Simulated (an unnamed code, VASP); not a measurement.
One calculation of BaAlGeH, two programs

```
Ba Al Ge H
1.0
     4.34484    0.00000    0.00000
    -2.17242    3.76274    0.00000
     0.00000    0.00000    5.21606
Ba Al Ge H
1 1 1 1
Cartesian
  0.0000 0.0000 0.0000
  2.1724 1.2542 2.8141
  0.0000 2.5085 2.3738
  2.1724 1.2542 4.5395
```

Alike in both runs: task single point; functional LDA; k mesh 9 × 9 × 6; occupations gaussian, width 0.05 eV; no spin polarisation.

```csv
,VASP,unnamed code
version,VASP 6.6.1,unnamed code
potentials or method,"VASP PAW LDA potentials, release 64 (Ba_sv, Al, Ge_d, H)","scalar-relativistic, plane waves, PAW"
plane-wave cutoff (eV),520,420
valence electrons in the cell,28,28
```

The unnamed code gave:

```
gap on the k mesh at the Fermi level (eV)       : 0.73
least direct gap on the mesh (eV)               : 1.18
pressure (GPa)                                  : -2.7
largest component of the traceless stress (GPa) : 0.17
rms of the force components (eV/Å)              : 0.044
```

Problem. Estimate VASP's values.

Solution. gap on the k mesh at the Fermi level (eV): 0.70; least direct gap on the mesh (eV): 1.20; pressure (GPa): -2.3; largest component of the traceless stress (GPa): 0.14; rms of the force components (eV/Å): 0.042.

Atom by atom the forces differ by 0.011 eV/Å (rms over components).

Caveats: spin-orbit coupling is left out, which moves the levels of the heavy elements; an odd mesh through Γ misses points on the zone boundary, where band edges often lie. Expect the measured gap to be larger: semilocal functionals such as LDA lack the derivative discontinuity.
